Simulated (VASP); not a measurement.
# LaIn (Pm-3m) in VASP: notebook

The runs below take LaIn through single point, with PBEsol.

Everything below comes from runs of VASP 6.6.1. Logs are shortened: lines on timing, memory, paths and dates and some standing lists are left out, and cuts for length are marked.

## 1. The cell of the first run

Symmetry: Pm-3m, No. 221, cubic system. The conventional cell has a = 3.954 Å, b = 3.954 Å, c = 3.954 Å, α = 90.00°, β = 90.00°, γ = 90.00°. La (site symmetry m-3m) has 8 In at 3.42 Å and 6 La at 3.95 Å within 4.5 Å. Within 4.5 Å of In (site symmetry m-3m) lie 8 La at 3.42 Å and 6 In at 3.95 Å.

## 2. Single point, PBEsol

INCAR reads:

```
SYSTEM = LaIn
  PREC = Accurate
  ENCUT = 520
  EDIFF = 1E-7
  ISMEAR = -1
  SIGMA = 0.05
  LREAL = .False.
  LASPH = .True.
  NELM = 60
  ALGO = Normal
  ISIF = 2
  LWAVE = .False.
  LCHARG = .True.
  GGA = PS
  LELF = .True.
  LVHAR = .True.
  NBANDS = 19
```

KPOINTS reads:

```
regular mesh
0
Gamma
  6 6 6
  0 0 0
```

POSCAR reads:

```
LaIn
1.0
    3.9540770000      0.0000000000      0.0000000000
    0.0000000000      3.9540770000      0.0000000000
    0.0000000000      0.0000000000      3.9540770000
La In
1 1
Direct
    0.5000000000      0.5000000000      0.5000000000
    0.0000000000      0.0000000000      0.0000000000
```

Potentials or basis: VASP PAW PBE potentials, release 64 (La, In_d).

On the command line:

```
> cat potpaw_PBE.64/La/POTCAR potpaw_PBE.64/In_d/POTCAR > POTCAR
> mpirun -np 1 vasp_std > vasp.out
```

OUTCAR:

```text
SYSTEM = LaIn
   PREC = Accurate
   ENCUT = 520
   EDIFF = 1E-7
   ISMEAR = -1
   LREAL = .False.
   LASPH = .True.
   NELM = 60
   ISIF = 2
   GGA = PS

 ion  position               nearest neighbor table
   1  0.500  0.500  0.500-   2 3.42   2 3.42   2 3.42   2 3.42   2 3.42   2 3.42   2 3.42   2 3.42

   2  0.000  0.000  0.000-   1 3.42   1 3.42   1 3.42   1 3.42   1 3.42   1 3.42   1 3.42   1 3.42

  LATTYP: Found a simple cubic cell.
 ALAT       =     3.9540770000

  Lattice vectors:

 A1 = (   3.9540770000,   0.0000000000,   0.0000000000)
 A2 = (   0.0000000000,   3.9540770000,   0.0000000000)
 A3 = (   0.0000000000,   0.0000000000,   3.9540770000)

Analysis of symmetry for initial positions (statically):
=====================================================================
 Subroutine PRICEL returns:
 Original cell was already a primitive cell.

 Routine SETGRP: Setting up the symmetry group for a
 simple cubic supercell.

 Subroutine GETGRP returns: Found 48 space group operations
 (whereof 48 operations were pure point group operations)
 out of a pool of 48 trial point group operations.

The static configuration has the point symmetry O_h .

Analysis of symmetry for dynamics (positions and initial velocities):
=====================================================================
 Subroutine PRICEL returns:
 Original cell was already a primitive cell.

 Routine SETGRP: Setting up the symmetry group for a
 simple cubic supercell.

 Subroutine GETGRP returns: Found 48 space group operations
 (whereof 48 operations were pure point group operations)
 out of a pool of 48 trial point group operations.

The dynamic configuration has the point symmetry O_h .

 Subroutine INISYM returns: Found 48 space group operations
 (whereof 48 operations are pure point group operations),
 and found     1 'primitive' translations

----------------------------------------------------------------------------------------

                                     Primitive cell

  volume of cell :      61.8209

  direct lattice vectors                    reciprocal lattice vectors
     3.954077000  0.000000000  0.000000000     0.252903522  0.000000000  0.000000000
     0.000000000  3.954077000  0.000000000     0.000000000  0.252903522  0.000000000
     0.000000000  0.000000000  3.954077000     0.000000000  0.000000000  0.252903522

  length of vectors
     3.954077000  3.954077000  3.954077000     0.252903522  0.252903522  0.252903522

  position of ions in fractional coordinates (direct lattice)
     0.500000000  0.500000000  0.500000000
     0.000000000  0.000000000  0.000000000

  ion indices of the primitive-cell ions
   primitive index   ion index
                 1           1
                 2           2

----------------------------------------------------------------------------------------

 KPOINTS: regular mesh

Automatic generation of k-mesh.
 Grid dimensions read from file:
 generate k-points for:    6    6    6

 Generating k-lattice:

  Cartesian coordinates                     Fractional coordinates (reciprocal lattice)
     0.042150587  0.000000000  0.000000000     0.166666667  0.000000000  0.000000000
     0.000000000  0.042150587  0.000000000     0.000000000  0.166666667  0.000000000
     0.000000000  0.000000000  0.042150587     0.000000000  0.000000000  0.166666667

  Length of vectors
     0.042150587  0.042150587  0.042150587

  Shift w.r.t. Gamma in fractional coordinates (k-lattice)
     0.000000000  0.000000000  0.000000000

 Subroutine IBZKPT returns following result:
 ===========================================

 Found     20 irreducible k-points:

 Following reciprocal coordinates:
            Coordinates               Weight
  0.000000  0.000000  0.000000      1.000000
  0.166667  0.000000  0.000000      6.000000
  0.333333  0.000000  0.000000      6.000000
  0.500000  0.000000  0.000000      3.000000
  0.166667  0.166667  0.000000     12.000000
  0.333333  0.166667  0.000000     24.000000
[... 12 lines left out ...]
  0.500000  0.500000  0.333333      6.000000
  0.500000  0.500000  0.500000      1.000000
   k-points           NKPTS =     20   k-points in BZ     NKDIM =     20   number of bands    NBANDS=     19
   number of dos      NEDOS =    301   number of ions     NIONS =      2
   total plane-waves  NPLWV =  27000
   dimension x,y,z NGX =    30 NGY =   30 NGZ =   30
   dimension x,y,z NGXF=    60 NGYF=   60 NGZF=   60
   ions per type =               1   1
   NGX,Y,Z   is equivalent  to a cutoff of  12.61, 12.61, 12.61 a.u.
   NGXF,Y,Z  is equivalent  to a cutoff of  25.23, 25.23, 25.23 a.u.
 SYSTEM =  LaIn
   PREC   = accura    normal or accurate (medium, high low for compatibility)
   ISTART =      0    job   : 0-new  1-cont  2-samecut
   ICHARG =      2    charge: 1-file 2-atom 10-const
   ISPIN  =      1    spin polarized calculation?
   LNONCOLLINEAR =      F non collinear calculations
   LSORBIT =      F    spin-orbit coupling
   LASPH  =      T    aspherical Exc in radial PAW
   ENCUT  =  520.0 eV  38.22 Ry    6.18 a.u.   7.35  7.35  7.35*2*pi/ulx,y,z
   NELM   =     60;   NELMIN=  2; NELMDL= -5     # of ELM steps
   EDIFF  = 0.1E-06   stopping-criterion for ELM
   LREAL  =      F    real-space projection
   EDIFFG = 0.1E-05   stopping-criterion for IOM
   NSW    =      0    number of steps for IOM
   IBRION =     -1    ionic relax: 0-MD 1-quasi-New 2-CG
   NFREE  =      0    steps in history (QN), initial steepest desc. (CG)
   ISIF   =      2    stress and relaxation
   ISYM   =      2    0-nonsym 1-usesym 2-fastsym
   POTIM  = 0.5000    time-step for ionic-motion
   TEBEG  =    0.0;   TEEND  =   0.0 temperature during run
   PSTRESS=    0.0 pullay stress
   NELECT =      24.0000    total number of electrons
   NUPDOWN=      -1.0000    fix difference up-down
   EMIN   =  10.00;   EMAX   =-10.00  energy-range for DOS
   EFERMI =   0.00;   METHOD = LEGACY
   ISMEAR =    -1;   SIGMA  =   0.05  broadening in eV -4-tet -1-fermi 0-gaus
   EFERMI_NEDOS =   21; number of points for ismear=-14 and -15
   IALGO  =     38    algorithm
   IMIX   =      4    mixing-type and parameters
     AMIX     =   0.40;   BMIX     =  1.00
     AMIX_MAG =   1.60;   BMIX_MAG =  1.00
  volume/ion in A,a.u.               =      30.91       208.59
  Fermi-wavevector in a.u.,A,eV,Ry     =   1.194263  2.256831 19.405514  1.426265
  Thomas-Fermi vector in A             =   2.330258
   LORBIT       =      0    0 simple, 1 ext, 2 COOP (PROOUT), +10 PAW based schemes
   GGA     = PS    functional components
   LHFCALC =     F    Hartree Fock is set to
   AEXX    =    0.0000 exact exchange contribution
   IVDW    =     0    specifies the selected vdW correction
   LEPSILON=     F    determine dielectric tensor
   LRPA    =     F    only Hartree local field effects (RPA)
 non-spin polarized calculation
  energy-cutoff  :      520.00
  volume of cell :       61.82
 maximum number of plane-waves:      1743
 NGX is ok and might be reduce to    30
   NGX = 15   NGY = 15   NGZ = 15

 number of electron      24.0000016 magnetization

 Free energy of the ion-electron system (eV)
  ---------------------------------------------------
  ext. energy  EPLUGINS =         0.00000000
  ---------------------------------------------------
  free energy    TOTEN  =        -9.35712205 eV

  energy without entropy =       -9.34459953  energy(sigma->0) =       -9.35086079

 E-fermi :   7.7350     XC(G=0): -10.0842

 val. band max:        7.7208274570   @ k =   0.5000   0.3333   0.3333
 cond. band min:       7.7450930686   @ k =   0.5000   0.5000   0.0000
 fundamental gap:      0.0242656116
 Fermi energy:         7.7350232235

 k-point     1 :       0.0000    0.0000    0.0000
  band No.  band energies     occupation
      1     -25.1667      2.00000
      2      -8.6527      2.00000
      3      -8.6527      2.00000
      4      -8.6527      2.00000
      5      -6.3763      2.00000
      6      -6.3763      2.00000
[... 11 lines left out ...]
     18       9.5358      0.00000
     19       9.7242      0.00000

 k-point     2 :       0.1667    0.0000    0.0000
  band No.  band energies     occupation
      1     -25.1574      2.00000
      2      -8.8020      2.00000
      3      -8.6496      2.00000
      4      -8.6496      2.00000
      5      -6.3741      2.00000
      6      -6.3497      2.00000
[... 11 lines left out ...]
     18       9.5459      0.00000
     19       9.7137      0.00000

 k-point     3 :       0.3333    0.0000    0.0000
  band No.  band energies     occupation
      1     -25.1388      2.00000
      2      -9.0813      2.00000
      3      -8.6436      2.00000
      4      -8.6436      2.00000
      5      -6.3697      2.00000
      6      -6.3323      2.00000
[... 11 lines left out ...]
     18       9.5755      0.00000
     19       9.6933      0.00000

 k-point     4 :       0.5000    0.0000    0.0000
  band No.  band energies     occupation
      1     -25.1294      2.00000
      2      -9.2129      2.00000
      3      -8.6407      2.00000
      4      -8.6407      2.00000
      5      -6.3676      2.00000
      6      -6.3312      2.00000
[... 11 lines left out ...]
     18       9.5912      0.00000
     19       9.6834      0.00000

 k-point     5 :       0.1667    0.1667    0.0000
  band No.  band energies     occupation
      1     -25.1483      2.00000
      2      -8.8103      2.00000
      3      -8.7711      2.00000
      4      -8.6418      2.00000
      5      -6.3619      2.00000
      6      -6.3430      2.00000
[... 11 lines left out ...]
     18       9.5771      0.00000
     19       9.7030      0.00000
[... 246 lines left out ...]
      2      -8.9796      2.00000
      3      -8.9796      2.00000
      4      -8.9675      2.00000
      5      -6.3607      2.00000
      6      -6.3040      2.00000
[... 11 lines left out ...]
     18       9.7839      0.00000
     19       9.7839      0.00000

 k-point    18 :       0.5000    0.3333    0.3333
  band No.  band energies     occupation
      1     -25.0772      2.00000
      2      -9.0944      2.00000
      3      -8.9758      2.00000
      4      -8.9530      2.00000
      5      -6.3425      2.00000
      6      -6.3150      2.00000
[... 11 lines left out ...]
     18       9.7546      0.00000
     19       9.8011      0.00000

 k-point    19 :       0.5000    0.5000    0.3333
  band No.  band energies     occupation
      1     -25.0684      2.00000
      2      -9.0846      2.00000
      3      -9.0846      2.00000
      4      -8.9580      2.00000
      5      -6.2985      2.00000
      6      -6.2985      2.00000
[... 11 lines left out ...]
     18       9.7681      0.00000
     19       9.7870      0.00000

 k-point    20 :       0.5000    0.5000    0.5000
  band No.  band energies     occupation
      1     -25.0596      2.00000
      2      -9.0815      2.00000
      3      -9.0815      2.00000
      4      -9.0815      2.00000
      5      -6.2753      2.00000
      6      -6.2753      2.00000
[... 11 lines left out ...]
     18       9.7770      0.00000
     19       9.7770      0.00000

------------------------ aborting loop because EDIFF is reached ----------------------------------------

  FORCE on cell =-STRESS in cart. coord.  units (eV):
  Direction    XX          YY          ZZ          XY          YZ          ZX
  --------------------------------------------------------------------------------------
  -------------------------------------------------------------------------------------
  Total       -0.8760866     -0.8760866     -0.8760866      0.0000000     -0.0000000     -0.0000000
  in kB      -22.7050386    -22.7050386    -22.7050386      0.0000000     -0.0000000     -0.0000000
  external PRESSURE =     -22.7050386 kB  Pullay stress =       0.0000000 kB

 VOLUME and BASIS-vectors are now :
 -----------------------------------------------------------------------------
  energy-cutoff  :      520.00
  volume of cell :       61.82
      direct lattice vectors                 reciprocal lattice vectors
     3.954077000  0.000000000  0.000000000     0.252903522  0.000000000  0.000000000
     0.000000000  3.954077000  0.000000000     0.000000000  0.252903522  0.000000000
     0.000000000  0.000000000  3.954077000     0.000000000  0.000000000  0.252903522

 POSITION                                       TOTAL-FORCE (eV/Angst)
 -----------------------------------------------------------------------------------
      1.97704      1.97704      1.97704         0.000000      0.000000      0.000000
      0.00000      0.00000      0.00000         0.000000      0.000000      0.000000
 -----------------------------------------------------------------------------------
    total drift:                                0.000000      0.000000     -0.000000

  FREE ENERGIE OF THE ION-ELECTRON SYSTEM (eV)
  ---------------------------------------------------
  free  energy   TOTEN  =        -9.3571220536 eV

  energy  without entropy=       -9.3445995339  energy(sigma->0) =       -9.35086079
```

It took 32 s on 1 thread of Intel Xeon Platinum 8259CL at 2.50GHz (Skylake/Cascade Lake), shared host; peak memory 0.19 GiB.

What came out:

```yaml
Free_energy: -9.3571 eV
Pressure: -2.3 GPa
Band_gap_on_the_k_mesh: zero (bands 12 and 13 overlap by 2.52 eV)
```

Caveat: the PAW data sets were made with another functional, which shifts forces and pressure a little; spin-orbit coupling is left out, which moves the levels of the heavy elements.

(Part 1 of 2 ends here.)
